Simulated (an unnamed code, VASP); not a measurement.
# Cross-check of SnPb3Se4 (Pb0.76Sn0.24Se, cubic rock salt) between VASP and the unnamed code

Aim: how closely do two programs agree when they are given the same cell, functional and k mesh? The cell is invented: As first built, before any earlier steps moved the atoms or strained the cell (in the runner's words): 1x1x1 conventional cells of the PbSe type (8 atoms: 4 Se, 1 Sn, 3 Pb); Pb/Sn share their sites, the best of 600 random draws by like-pair counts in two shells; start lattice by linear mixing of the end members' cells; atoms moved at random by 0.02 A. It may not be a known or stable phase. The cell is taken from a series of runs on this material, whose earlier steps may have relaxed, scaled, displaced or heated it; both programs get it as it stands.

Method: plane waves, with VASP 6.6.1 beside it; HSE06, in the unnamed code.

## 1. The structure

The structure is trigonal, space group R3m (No. 160). The conventional cell has a = 8.746 Å, b = 8.746 Å, c = 10.764 Å, α = 90.00°, β = 90.00°, γ = 120.00°. Nearest to Se lie 2 Sn at 2.90 to 3.30 Å and 4 Pb at 3.07 to 3.13 Å. Nearest to Se lie 6 Pb at 3.07 to 3.13 Å. Sn has 6 Se at 2.90 to 3.30 Å nearest. Pb has 6 Se at 3.07 to 3.13 Å nearest. It derives from PbSe. Farther neighbours and most contacts between anions are not listed. That group holds within 0.01 Å; judged at 0.001 Å it is Cm (No. 8).

Coordinates:

```xyz
8
Lattice="6.1949 -0.0101 0.0101 -0.0101 6.1941 -0.0101 0.0101 -0.0101 6.1941" Properties=species:S:1:pos:R:3 pbc="T T T"
Se    3.1919    6.1813    0.0088
Se    3.1021    3.0792    3.1109
Se   -0.0003    6.1814    3.1987
Se   -0.0004    2.9912    0.0085
Sn    6.1123    0.0677    6.1224
Pb    6.1707    3.1070    3.0833
Pb    3.0734    0.0100    3.0835
Pb    3.0731    3.1064    6.1801
```

## 2. VASP: single point, HSE06

A single point takes one fixed geometry, so differences don't come from the geometry; what else differs is listed under the comparison.

Lines of VASP's logs that name or quote its potential files are left out.

The run reads the wave functions of an earlier VASP run, which isn't shown here.

The input, INCAR:

```
SYSTEM = SnPb3Se4
PREC = Accurate
ENCUT = 400
EDIFF = 1E-06
NELM = 100
ISMEAR = -1
SIGMA = 0.01
LREAL = .FALSE.
ALGO = Normal
LHFCALC = .TRUE.
AEXX = 0.25
GGA = PE
HFSCREEN = 0.208
LASPH = .TRUE.
NBANDS = 49
PRECFOCK = Fast
LORBIT = 11
LWAVE = .FALSE.
LCHARG = .FALSE.
NCORE = 8
ISIF = 2
```

The input, POSCAR:

```
SnPb3Se4
1.0
    6.1948600000     -0.0101100000      0.0101200000
   -0.0101100000      6.1940900000     -0.0101100000
    0.0101200000     -0.0101100000      6.1941100000
Se Sn Pb
4 1 3
Direct
    0.5168700000      0.9987800000      0.0022000000
    0.5007500000      0.4987500000      0.5022300000
    0.0007300000      0.9988000000      0.5180400000
    0.0007200000      0.4829200000      0.0021600000
    0.9850900000      0.0141500000      0.9868300000
    0.9961100000      0.5040400000      0.4969700000
    0.4953200000      0.0032300000      0.4970000000
    0.4952700000      0.5039500000      0.9977500000
```

The input, KPOINTS:

```
Automatic mesh
0
Gamma
2 2 2
0 0 0
```

The projector-augmented-wave data sets are Se, Sn_d and Pb_d (PBE family, release 64).

The run is started by

```bash
$ mpirun -np 8 vasp_std
```

Numbers of over 12 decimals in the logs are rounded to 6 here.

Output:

```text
[banner, memory and clock lines left out]
running    8 mpi-ranks, on    1 nodes
 distrk:  each k-point on    8 cores,    1 groups
 distr:  one band on    8 cores,    1 groups

 POSCAR found type information on POSCAR SeSnPb
 POSCAR found :  3 types and       8 ions
|                                                                             |
|           W    W    AA    RRRRR   N    N  II  N    N   GGGG   !!!           |
|           W    W   A  A   R    R  NN   N  II  NN   N  G    G  !!!           |
|           W    W  A    A  R    R  N N  N  II  N N  N  G       !!!           |
|           W WW W  AAAAAA  RRRRR   N  N N  II  N  N N  G  GGG   !            |
|           WW  WW  A    A  R   R   N   NN  II  N   NN  G    G                |
|           W    W  A    A  R    R  N    N  II  N    N   GGGG   !!!           |
|                                                                             |
|     For optimal performance we recommend to set                             |
|       NCORE = 2 up to number-of-cores-per-socket                            |
|     NCORE specifies how many cores store one orbital (NPAR=cpu/NCORE).      |
|     This setting can greatly improve the performance of VASP for DFT.       |
|     The default, NCORE=1 might be grossly inefficient on modern             |
|     multi-core architectures or massively parallel machines. Do your        |
|     Unfortunately you need to use the default for GW and RPA                |
|     calculations (for HF NCORE is supported but not extensively tested      |
|     yet).                                                                   |
|                                                                             |

 LDA part: xc-table for (Slater+PW92), standard interpolation
 found WAVECAR, reading the header
 POSCAR, INCAR and KPOINTS ok, starting setup
 FFT: planning ... GRIDC
 FFT: planning ... GRID_SOFT
 FFT: planning ... GRID
 reading WAVECAR
 the WAVECAR file was read successfully
 initial charge from wavefunction
 entering main loop
       N       E                     dE             d eps       ncg     rms          rms(c)
DAV:   1    -0.367591527502E+02   -0.36759E+02   -0.19034E+00   814   0.102E+01    0.270E+00
DAV:   2    -0.368106800821E+02   -0.51527E-01   -0.15450E-01   935   0.169E+00    0.192E+00
DAV:   3    -0.367949152926E+02    0.15765E-01   -0.30019E-02  1088   0.988E-01    0.115E+00
DAV:   4    -0.367922662105E+02    0.26491E-02   -0.92047E-03  1008   0.463E-01    0.685E-01
DAV:   5    -0.367920107893E+02    0.25542E-03   -0.14227E-03  1048   0.217E-01    0.399E-01
DAV:   6    -0.367918531234E+02    0.15767E-03   -0.21710E-04   903   0.942E-02    0.216E-01
DAV:   7    -0.367918006609E+02    0.52463E-04   -0.88600E-05   895   0.505E-02    0.110E-01
DAV:   8    -0.367917876541E+02    0.13007E-04   -0.25319E-05   927   0.264E-02    0.556E-02
DAV:   9    -0.367917851472E+02    0.25069E-05   -0.70569E-06   752   0.138E-02    0.289E-02
DAV:  10    -0.367917860741E+02   -0.92689E-06   -0.32037E-06   791   0.850E-03
   1 F= -.36791786E+02 E0= -.36791773E+02  d E =-.254470E-04
```

OUTCAR, selected parts (step 2):

```text
ion  position               nearest neighbor table
   1  0.517  0.999  0.002-   5 2.90   7 3.07   8 3.07   8 3.13   7 3.13
   2  0.501  0.499  0.502-   6 3.07   7 3.07   8 3.07   7 3.13   8 3.13   6 3.13
   3  0.001  0.999  0.518-   5 2.91   7 3.07   6 3.07   6 3.13   7 3.13
   4  0.001  0.483  0.002-   5 2.91   8 3.07   6 3.07   6 3.13   8 3.13
   5  0.985  0.014  0.987-   1 2.90   4 2.91   3 2.91
   6  0.996  0.504  0.497-   3 3.07   4 3.07   2 3.07   2 3.13   4 3.13   3 3.13
   7  0.495  0.003  0.497-   3 3.07   1 3.07   2 3.07   2 3.13   1 3.13   3 3.13
   8  0.495  0.504  0.998-   4 3.07   1 3.07   2 3.07   2 3.13   1 3.13   4 3.13

  LATTYP: Found a base centered monoclinic cell.
 ALAT       =     8.7741012475
 B/A-ratio  =     0.9967382733
 C/A-ratio  =     0.7060411478
 COS(beta)  =    -0.0046147662

 Subroutine GETGRP returns: Found  1 space group operations
 (whereof  1 operations were pure point group operations)

The static configuration has the point symmetry C_1 .

 Found      8 irreducible k-points:

   k-points           NKPTS =      8   k-points in BZ     NKDIM =      8   number of bands    NBANDS=     49

   dimension x,y,z NGX =    40 NGY =   40 NGZ =   40
   dimension x,y,z NGXF=    80 NGYF=   80 NGZF=   80

   ENCUT  =  400.0 eV  29.40 Ry    5.42 a.u.  10.10 10.10 10.10*2*pi/ulx,y,z

   NELECT =      80.0000    total number of electrons

 k-points in reciprocal lattice and weights: Automatic mesh
   0.00000000  0.00000000  0.00000000       0.125
   0.50000000  0.00000000  0.00000000       0.125
   0.00000000  0.50000000  0.00000000       0.125
   0.00000000  0.00000000  0.50000000       0.125
   0.50000000  0.50000000  0.00000000       0.125
   0.50000000  0.00000000  0.50000000       0.125
   0.00000000  0.50000000  0.50000000       0.125
   0.50000000  0.50000000  0.50000000       0.125

  exchange ACFDT corr.  =         0.00000000  see jH, gK, PRB 81, 115126

 average (electrostatic) potential at core
       1 -49.3573       2 -49.2793       3 -49.3541       4 -49.3541       5 -96.3421
       6 -87.1395       7 -87.1405       8 -87.1405

 E-fermi :   5.0622

 k-point     1 :       0.0000    0.0000    0.0000
  band No.  band energies     occupation
    ...
     36       0.9561      2.00000
     37       1.0460      2.00000
     38       2.3832      2.00000
     39       2.3836      2.00000
     40       2.4132      2.00000
     41       8.3536      0.00000
     42       8.4370      0.00000
     43       8.4395      0.00000
     44       9.5441      0.00000
     45       9.5612      0.00000
    ...

 k-point     2 :       0.5000    0.0000    0.0000
  band No.  band energies     occupation
    ...
     36       1.6610      2.00000
     37       2.5512      2.00000
     38       2.7800      2.00000
     39       3.4278      2.00000
     40       3.5875      2.00000
     41       6.6873      0.00000
     42       6.7803      0.00000
     43       7.1502      0.00000
     44       7.4532      0.00000
     45       8.8930      0.00000
    ...

 k-point     3 :       0.0000    0.5000    0.0000
  band No.  band energies     occupation
    ...
     36       1.6600      2.00000
     37       2.5531      2.00000
     38       2.7816      2.00000
     39       3.4280      2.00000
     40       3.5908      2.00000
     41       6.6870      0.00000
     42       6.7810      0.00000
     43       7.1509      0.00000
     44       7.4499      0.00000
     45       8.8866      0.00000
    ...

  Total        1.7257828      1.7363553      1.7347550      0.0933920      0.1004926     -0.0937088
  in kB       11.6335499     11.7048195     11.6940317      0.6295578      0.6774231     -0.6316935
  external PRESSURE =      11.6774670 kB  Pullay stress =       0.0000000 kB

  energy-cutoff  :      400.00
  volume of cell :      237.68
      direct lattice vectors                 reciprocal lattice vectors
     6.194860000 -0.010110000  0.010120000     0.161425008  0.000263048 -0.000263308
    -0.010110000  6.194090000 -0.010110000     0.000263048  0.161445074  0.000263080
     0.010120000 -0.010110000  6.194110000    -0.000263308  0.000263080  0.161444554

 POSITION                                       TOTAL-FORCE (eV/Angst)
 -----------------------------------------------------------------------------------
      3.19186      6.18129      0.00876         0.549698     -0.033593      0.033680
      3.10212      3.07916      3.11089         0.144897     -0.141670      0.141691
     -0.00033      6.18141      3.19871         0.039981     -0.034628      0.546195
     -0.00040      2.99122      0.00850         0.040357     -0.546164      0.033996
      6.11234      0.06771      6.12236        -0.419933      0.414819     -0.414527
      6.17070      3.10697      3.08327        -0.116522      0.114128     -0.113659
      3.07344      0.00997      3.08345        -0.119064      0.113777     -0.113585
      3.07313      3.10642      6.18009        -0.119414      0.113332     -0.113790
 -----------------------------------------------------------------------------------
    total drift:                               -0.001249      0.001494     -0.001923

  FREE ENERGIE OF THE ION-ELECTRON SYSTEM (eV)
  ---------------------------------------------------
  free  energy   TOTEN  =       -36.7917860741 eV

  energy  without entropy=      -36.7917606271  energy(sigma->0) =      -36.79177335

 total charge
# of ion       s       p       d       tot
------------------------------------------
    1        1.458   2.413   0.014   3.885
    2        1.454   2.430   0.012   3.896
    3        1.458   2.413   0.014   3.885
    4        1.458   2.413   0.014   3.885
    5        1.469   0.579   9.994  12.042
    6        1.541   0.424   9.852  11.816
    7        1.541   0.424   9.852  11.816
    8        1.541   0.424   9.852  11.816
--------------------------------------------------
tot         11.920  11.520  39.602  63.043

[... 3 further parts left out ...]
```

The run ends at a pressure of 1.17 GPa, with forces up to 0.72 eV/Å.

(Part 1 of 2 ends here.)

[Lines on the potential files, build, host, timing and source positions are cut from VASP's logs without a mark.]

[Logs are printed without paths, hosts, clocks, repeated set-up lines and the standing remarks that a program may print on its own settings, such as how far it seeks lower states.]

[Hosts, paths, dates, database ids (printed as entryN), source tags and the programs' standing remarks are cut or masked in the printed files.]

[VASP runs that did not converge can be left out without a line of their own.]
